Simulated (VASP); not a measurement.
# HfPbO3 (Pm-3m) in VASP: a series of runs

Runs on HfPbO3. Level: r2SCAN. Tasks: single point.

All numbers are computed with VASP 6.6.1; they aren't measurements. Logs are shortened: lines on timing, memory, paths and dates and some standing lists are left out, and cuts for length are marked.

**1. The cell of the first run**

Symmetry: Pm-3m, No. 221, cubic system. The conventional cell has a = 3.960 Å, b = 3.960 Å, c = 3.960 Å, α = 90.00°, β = 90.00°, γ = 90.00°. Hf (site symmetry m-3m) has 6 O at 1.98 Å within 2.6 Å. Pb (site symmetry m-3m) has 12 O at 2.80 Å and 8 Hf at 3.43 Å within 3.7 Å. O (site symmetry 4/mmm) has 2 Hf at 1.98 Å within 2.6 Å.

**2. Single point, r2SCAN (12.42 Å³/atom)**

File POSCAR:

```
HfPbO3
1.0
    3.9599429499      0.0000000000      0.0000000000
    0.0000000000      3.9599429499      0.0000000000
    0.0000000000      0.0000000000      3.9599429499
Hf Pb O
1 1 3
Direct
    0.5000000000      0.5000000000      0.5000000000
    0.0000000000      0.0000000000      0.0000000000
    0.0000000000      0.5000000000      0.5000000000
    0.5000000000      0.0000000000      0.5000000000
    0.5000000000      0.5000000000      0.0000000000
```

File INCAR.step1:

```
ALGO = Normal ; EDIFF = 1E-4
ENCUT = 520 ; GGA = PE
ISMEAR = 0 ; LASPH = T
LCHARG = F ; LREAL = F
LWAVE = T ; NBANDS = 29
NELM = 60 ; PREC = Accurate
SIGMA = 0.02
```

File INCAR.step2:

```
ALGO = Normal ; EDIFF = 1E-6
ENCUT = 520 ; ISIF = 2
ISMEAR = 0 ; ISTART = 1
LASPH = T ; LCHARG = T
LELF = T ; LMIXTAU = T
LREAL = F ; LVHAR = T
LWAVE = F ; METAGGA = R2SCAN
NBANDS = 29 ; NELM = 60
PREC = Accurate ; SIGMA = 0.02
```

File KPOINTS:

```
k-points
0
Gamma
  6 6 6
```

Potentials or basis: VASP PAW PBE potentials, release 64 (Hf_pv, Pb_d, O).

Launch:

```console
$ cat potpaw_PBE.64/Hf_pv/POTCAR potpaw_PBE.64/Pb_d/POTCAR potpaw_PBE.64/O/POTCAR > POTCAR
$ cp INCAR.step1 INCAR
$ mpirun -np 1 vasp_std > vasp.out
$ cp INCAR.step2 INCAR
$ mpirun -np 1 vasp_std > vasp.out
```

OUTCAR:

```text
EDIFF = 1E-6
   ENCUT = 520
   ISIF = 2
   ISMEAR = 0
   ISTART = 1
   LASPH = T
   LREAL = F
   METAGGA = R2SCAN
   NELM = 60
   PREC = Accurate

 ion  position               nearest neighbor table
   1  0.500  0.500  0.500-   3 1.98   4 1.98   5 1.98   5 1.98   4 1.98   3 1.98   2 3.43   2 3.43
                             2 3.43   2 3.43   2 3.43   2 3.43   2 3.43   2 3.43
   2  0.000  0.000  0.000-   3 2.80   4 2.80   5 2.80   3 2.80   4 2.80   3 2.80   5 2.80   3 2.80
                             4 2.80   5 2.80   4 2.80   5 2.80   1 3.43   1 3.43   1 3.43   1 3.43
   3  0.000  0.500  0.500-   1 1.98   1 1.98   2 2.80   2 2.80   2 2.80   2 2.80
   4  0.500  0.000  0.500-   1 1.98   1 1.98   2 2.80   2 2.80   2 2.80   2 2.80
   5  0.500  0.500  0.000-   1 1.98   1 1.98   2 2.80   2 2.80   2 2.80   2 2.80

  LATTYP: Found a simple cubic cell.
 ALAT       =     3.9599429499

  Lattice vectors:

 A1 = (   3.9599429499,   0.0000000000,   0.0000000000)
 A2 = (   0.0000000000,   3.9599429499,   0.0000000000)
 A3 = (   0.0000000000,   0.0000000000,   3.9599429499)

Analysis of symmetry for initial positions (statically):
=====================================================================
 Subroutine PRICEL returns:
 Original cell was already a primitive cell.

 Routine SETGRP: Setting up the symmetry group for a
 simple cubic supercell.

 Subroutine GETGRP returns: Found 48 space group operations
 (whereof 48 operations were pure point group operations)
 out of a pool of 48 trial point group operations.

The static configuration has the point symmetry O_h .

Analysis of symmetry for dynamics (positions and initial velocities):
=====================================================================
 Subroutine PRICEL returns:
 Original cell was already a primitive cell.

 Routine SETGRP: Setting up the symmetry group for a
 simple cubic supercell.

 Subroutine GETGRP returns: Found 48 space group operations
 (whereof 48 operations were pure point group operations)
 out of a pool of 48 trial point group operations.

The dynamic configuration has the point symmetry O_h .

 Subroutine INISYM returns: Found 48 space group operations
 (whereof 48 operations are pure point group operations),
 and found     1 'primitive' translations

----------------------------------------------------------------------------------------

                                     Primitive cell

  volume of cell :      62.0965

  direct lattice vectors                    reciprocal lattice vectors
     3.959942950  0.000000000  0.000000000     0.252528891  0.000000000  0.000000000
     0.000000000  3.959942950  0.000000000     0.000000000  0.252528891  0.000000000
     0.000000000  0.000000000  3.959942950     0.000000000  0.000000000  0.252528891

  length of vectors
     3.959942950  3.959942950  3.959942950     0.252528891  0.252528891  0.252528891

  position of ions in fractional coordinates (direct lattice)
     0.500000000  0.500000000  0.500000000
     0.000000000  0.000000000  0.000000000
     0.000000000  0.500000000  0.500000000
     0.500000000  0.000000000  0.500000000
     0.500000000  0.500000000  0.000000000

  ion indices of the primitive-cell ions
   primitive index   ion index
                 1           1
                 2           2
                 3           3
                 4           4
                 5           5

----------------------------------------------------------------------------------------

 KPOINTS: k-points

Automatic generation of k-mesh.
 Grid dimensions read from file:
 generate k-points for:    6    6    6

 Generating k-lattice:

  Cartesian coordinates                     Fractional coordinates (reciprocal lattice)
     0.042088148  0.000000000  0.000000000     0.166666667  0.000000000  0.000000000
     0.000000000  0.042088148  0.000000000     0.000000000  0.166666667  0.000000000
     0.000000000  0.000000000  0.042088148     0.000000000  0.000000000  0.166666667

  Length of vectors
     0.042088148  0.042088148  0.042088148

  Shift w.r.t. Gamma in fractional coordinates (k-lattice)
     0.000000000  0.000000000  0.000000000

 Subroutine IBZKPT returns following result:
 ===========================================

 Found     20 irreducible k-points:

 Following reciprocal coordinates:
            Coordinates               Weight
  0.000000  0.000000  0.000000      1.000000
  0.166667  0.000000  0.000000      6.000000
  0.333333  0.000000  0.000000      6.000000
  0.500000  0.000000  0.000000      3.000000
  0.166667  0.166667  0.000000     12.000000
  0.333333  0.166667  0.000000     24.000000
[... 12 lines left out ...]
  0.500000  0.500000  0.333333      6.000000
  0.500000  0.500000  0.500000      1.000000
   k-points           NKPTS =     20   k-points in BZ     NKDIM =     20   number of bands    NBANDS=     29
   number of dos      NEDOS =    301   number of ions     NIONS =      5
   total plane-waves  NPLWV =  27000
   dimension x,y,z NGX =    30 NGY =   30 NGZ =   30
   dimension x,y,z NGXF=    60 NGYF=   60 NGZF=   60
   ions per type =               1   1   3
   NGX,Y,Z   is equivalent  to a cutoff of  12.59, 12.59, 12.59 a.u.
   NGXF,Y,Z  is equivalent  to a cutoff of  25.19, 25.19, 25.19 a.u.
 SYSTEM =  unknown system
   PREC   = accura    normal or accurate (medium, high low for compatibility)
   ISTART =      1    job   : 0-new  1-cont  2-samecut
   ICHARG =      0    charge: 1-file 2-atom 10-const
   ISPIN  =      1    spin polarized calculation?
   LNONCOLLINEAR =      F non collinear calculations
   LSORBIT =      F    spin-orbit coupling
   LASPH  =      T    aspherical Exc in radial PAW
   ENCUT  =  520.0 eV  38.22 Ry    6.18 a.u.   7.36  7.36  7.36*2*pi/ulx,y,z
   NELM   =     60;   NELMIN=  2; NELMDL=  0     # of ELM steps
   EDIFF  = 0.1E-05   stopping-criterion for ELM
   LREAL  =      F    real-space projection
   EDIFFG = 0.1E-04   stopping-criterion for IOM
   NSW    =      0    number of steps for IOM
   IBRION =     -1    ionic relax: 0-MD 1-quasi-New 2-CG
   NFREE  =      0    steps in history (QN), initial steepest desc. (CG)
   ISIF   =      2    stress and relaxation
   ISYM   =      2    0-nonsym 1-usesym 2-fastsym
   POTIM  = 0.5000    time-step for ionic-motion
   TEBEG  =    0.0;   TEEND  =   0.0 temperature during run
   PSTRESS=    0.0 pullay stress
   NELECT =      42.0000    total number of electrons
   NUPDOWN=      -1.0000    fix difference up-down
   EMIN   =  10.00;   EMAX   =-10.00  energy-range for DOS
   EFERMI =   0.00;   METHOD = LEGACY
   ISMEAR =     0;   SIGMA  =   0.02  broadening in eV -4-tet -1-fermi 0-gaus
   EFERMI_NEDOS =   21; number of points for ismear=-14 and -15
   IALGO  =     38    algorithm
   IMIX   =      4    mixing-type and parameters
     AMIX     =   0.40;   BMIX     =  1.00
     AMIX_MAG =   1.60;   BMIX_MAG =  1.00
  volume/ion in A,a.u.               =      12.42        83.81
  Fermi-wavevector in a.u.,A,eV,Ry     =   1.437040  2.715613 28.097191  2.065085
  Thomas-Fermi vector in A             =   2.556162
   LORBIT       =      0    0 simple, 1 ext, 2 COOP (PROOUT), +10 PAW based schemes
   METAGGA = R2SCAN    functional components
   LHFCALC =     F    Hartree Fock is set to
   AEXX    =    0.0000 exact exchange contribution
   IVDW    =     0    specifies the selected vdW correction
   LEPSILON=     F    determine dielectric tensor
   LRPA    =     F    only Hartree local field effects (RPA)
 non-spin polarized calculation
 Gauss-broadening in eV      SIGMA  =   0.02
  energy-cutoff  :      520.00
  volume of cell :       62.10
 maximum number of plane-waves:      1743
 NGX is ok and might be reduce to    30
   NGX = 15   NGY = 15   NGZ = 15

 number of electron      41.9999983 magnetization

 Free energy of the ion-electron system (eV)
  ---------------------------------------------------
  ext. energy  EPLUGINS =         0.00000000
  ---------------------------------------------------
  free energy    TOTEN  =      -132.72381045 eV

  energy without entropy =     -132.72381045  energy(sigma->0) =     -132.72381045

 E-fermi :   5.5815     XC(G=0): -12.4235

 val. band max:        5.3661606306   @ k =   0.5000   0.0000   0.0000
 cond. band min:       8.3297761732   @ k =   0.5000   0.0000   0.0000
 fundamental gap:      2.9636155426
 Fermi energy:         5.5814518846

 k-point     1 :       0.0000    0.0000    0.0000
  band No.  band energies     occupation
      1     -24.0265      2.00000
      2     -24.0265      2.00000
      3     -24.0265      2.00000
      4     -13.6978      2.00000
      5     -12.8363      2.00000
      6     -12.8363      2.00000
[... 21 lines left out ...]
     28      15.2864      0.00000
     29      15.2864      0.00000

 k-point     2 :       0.1667    0.0000    0.0000
  band No.  band energies     occupation
      1     -24.1070      2.00000
      2     -24.0244      2.00000
      3     -24.0244      2.00000
      4     -13.5431      2.00000
      5     -12.8032      2.00000
      6     -12.6153      2.00000
[... 21 lines left out ...]
     28      15.5341      0.00000
     29      16.4476      0.00000

 k-point     3 :       0.3333    0.0000    0.0000
  band No.  band energies     occupation
      1     -24.2606      2.00000
      2     -24.0201      2.00000
      3     -24.0201      2.00000
      4     -13.3380      2.00000
      5     -12.7336      2.00000
      6     -12.0304      2.00000
[... 21 lines left out ...]
     28      15.7932      0.00000
     29      17.1861      0.00000

 k-point     4 :       0.5000    0.0000    0.0000
  band No.  band energies     occupation
      1     -24.3340      2.00000
      2     -24.0180      2.00000
      3     -24.0180      2.00000
      4     -13.2650      2.00000
      5     -12.6962      2.00000
      6     -11.6944      2.00000
[... 21 lines left out ...]
     28      15.8470      0.00000
     29      17.7736      0.00000

 k-point     5 :       0.1667    0.1667    0.0000
  band No.  band energies     occupation
      1     -24.1061      2.00000
      2     -24.1031      2.00000
      3     -24.0222      2.00000
      4     -13.3801      2.00000
      5     -12.6600      2.00000
      6     -12.5239      2.00000
[... 21 lines left out ...]
     28      16.1238      0.00000
     29      16.9349      0.00000
[... 382 lines left out ...]
     28      19.3638      0.00000
     29      19.3638      0.00000

 k-point    18 :       0.5000    0.3333    0.3333
  band No.  band energies     occupation
      1     -24.3167      2.00000
      2     -24.2424      2.00000
      3     -24.2411      2.00000
      4     -12.1482      2.00000
      5     -11.9915      2.00000
      6     -11.6878      2.00000
[... 21 lines left out ...]
     28      18.2273      0.00000
     29      19.2812      0.00000

 k-point    19 :       0.5000    0.5000    0.3333
  band No.  band energies     occupation
      1     -24.3142      2.00000
      2     -24.3142      2.00000
      3     -24.2394      2.00000
      4     -12.1250      2.00000
      5     -11.7337      2.00000
      6     -11.7337      2.00000
[... 21 lines left out ...]
     28      17.7028      0.00000
     29      18.7847      0.00000

 k-point    20 :       0.5000    0.5000    0.5000
  band No.  band energies     occupation
      1     -24.3118      2.00000
      2     -24.3118      2.00000
      3     -24.3118      2.00000
      4     -11.7993      2.00000
      5     -11.7993      2.00000
      6     -11.7993      2.00000
[... 21 lines left out ...]
     28      17.5424      0.00000
     29      17.5424      0.00000

------------------------ aborting loop because EDIFF is reached ----------------------------------------

  FORCE on cell =-STRESS in cart. coord.  units (eV):
  Direction    XX          YY          ZZ          XY          YZ          ZX
  --------------------------------------------------------------------------------------
  -------------------------------------------------------------------------------------
  Total       10.8798386     10.8798386     10.8798386      0.0000000      0.0000000     -0.0000000
  in kB      280.7154050    280.7154050    280.7154050      0.0000000      0.0000000     -0.0000000
  external PRESSURE =     280.7154050 kB  Pullay stress =       0.0000000 kB

 VOLUME and BASIS-vectors are now :
 -----------------------------------------------------------------------------
  energy-cutoff  :      520.00
  volume of cell :       62.10
      direct lattice vectors                 reciprocal lattice vectors
     3.959942950  0.000000000  0.000000000     0.252528891  0.000000000  0.000000000
     0.000000000  3.959942950  0.000000000     0.000000000  0.252528891  0.000000000
     0.000000000  0.000000000  3.959942950     0.000000000  0.000000000  0.252528891

 POSITION                                       TOTAL-FORCE (eV/Angst)
 -----------------------------------------------------------------------------------
      1.97997      1.97997      1.97997         0.000000      0.000000      0.000000
      0.00000      0.00000      0.00000         0.000000      0.000000      0.000000
      0.00000      1.97997      1.97997         0.000000      0.000000      0.000000
      1.97997      0.00000      1.97997         0.000000      0.000000      0.000000
      1.97997      1.97997      0.00000         0.000000      0.000000      0.000000
 -----------------------------------------------------------------------------------
    total drift:                                0.000000      0.000000     -0.000000

  FREE ENERGIE OF THE ION-ELECTRON SYSTEM (eV)
  ---------------------------------------------------
  free  energy   TOTEN  =      -132.7238104468 eV

  energy  without entropy=     -132.7238104468  energy(sigma->0) =     -132.72381045
```

Run time: 4.2 min. Hardware: 1 thread of Intel Xeon 8259CL, shared host; peak memory 0.16 GiB.

Results:

```
Free energy            : -132.7238 eV
Pressure               : 28.1 GPa
Band gap on the k mesh : 2.96 eV
```

Levels at points of the mesh, in eV from the valence-band top:
```
           k point  band 18  band 19  band 20  band 21  band 22  band 23  band 24  band 25
(0.00, 0.00, 0.00)    -1.69    -0.71    -0.71    -0.71     4.74     4.74     4.74     7.80
(0.50, 0.00, 0.00)    -1.93    -0.78    -0.78     0.00     2.96     4.78     6.14     6.14
(0.50, 0.50, 0.00)    -2.84    -1.60    -1.15    -0.43     5.09     5.33     5.33     7.63
(0.50, 0.50, 0.50)    -4.90    -0.48    -0.48    -0.48     6.85     6.85     6.85     9.49
```

Caveat: the cell stands under pressure; the PAW data sets were made with another functional, which shifts forces and pressure a little; spin-orbit coupling is left out, which moves the levels of the heavy elements. A k mesh can miss the band edges.

[end of part 1 of 2]
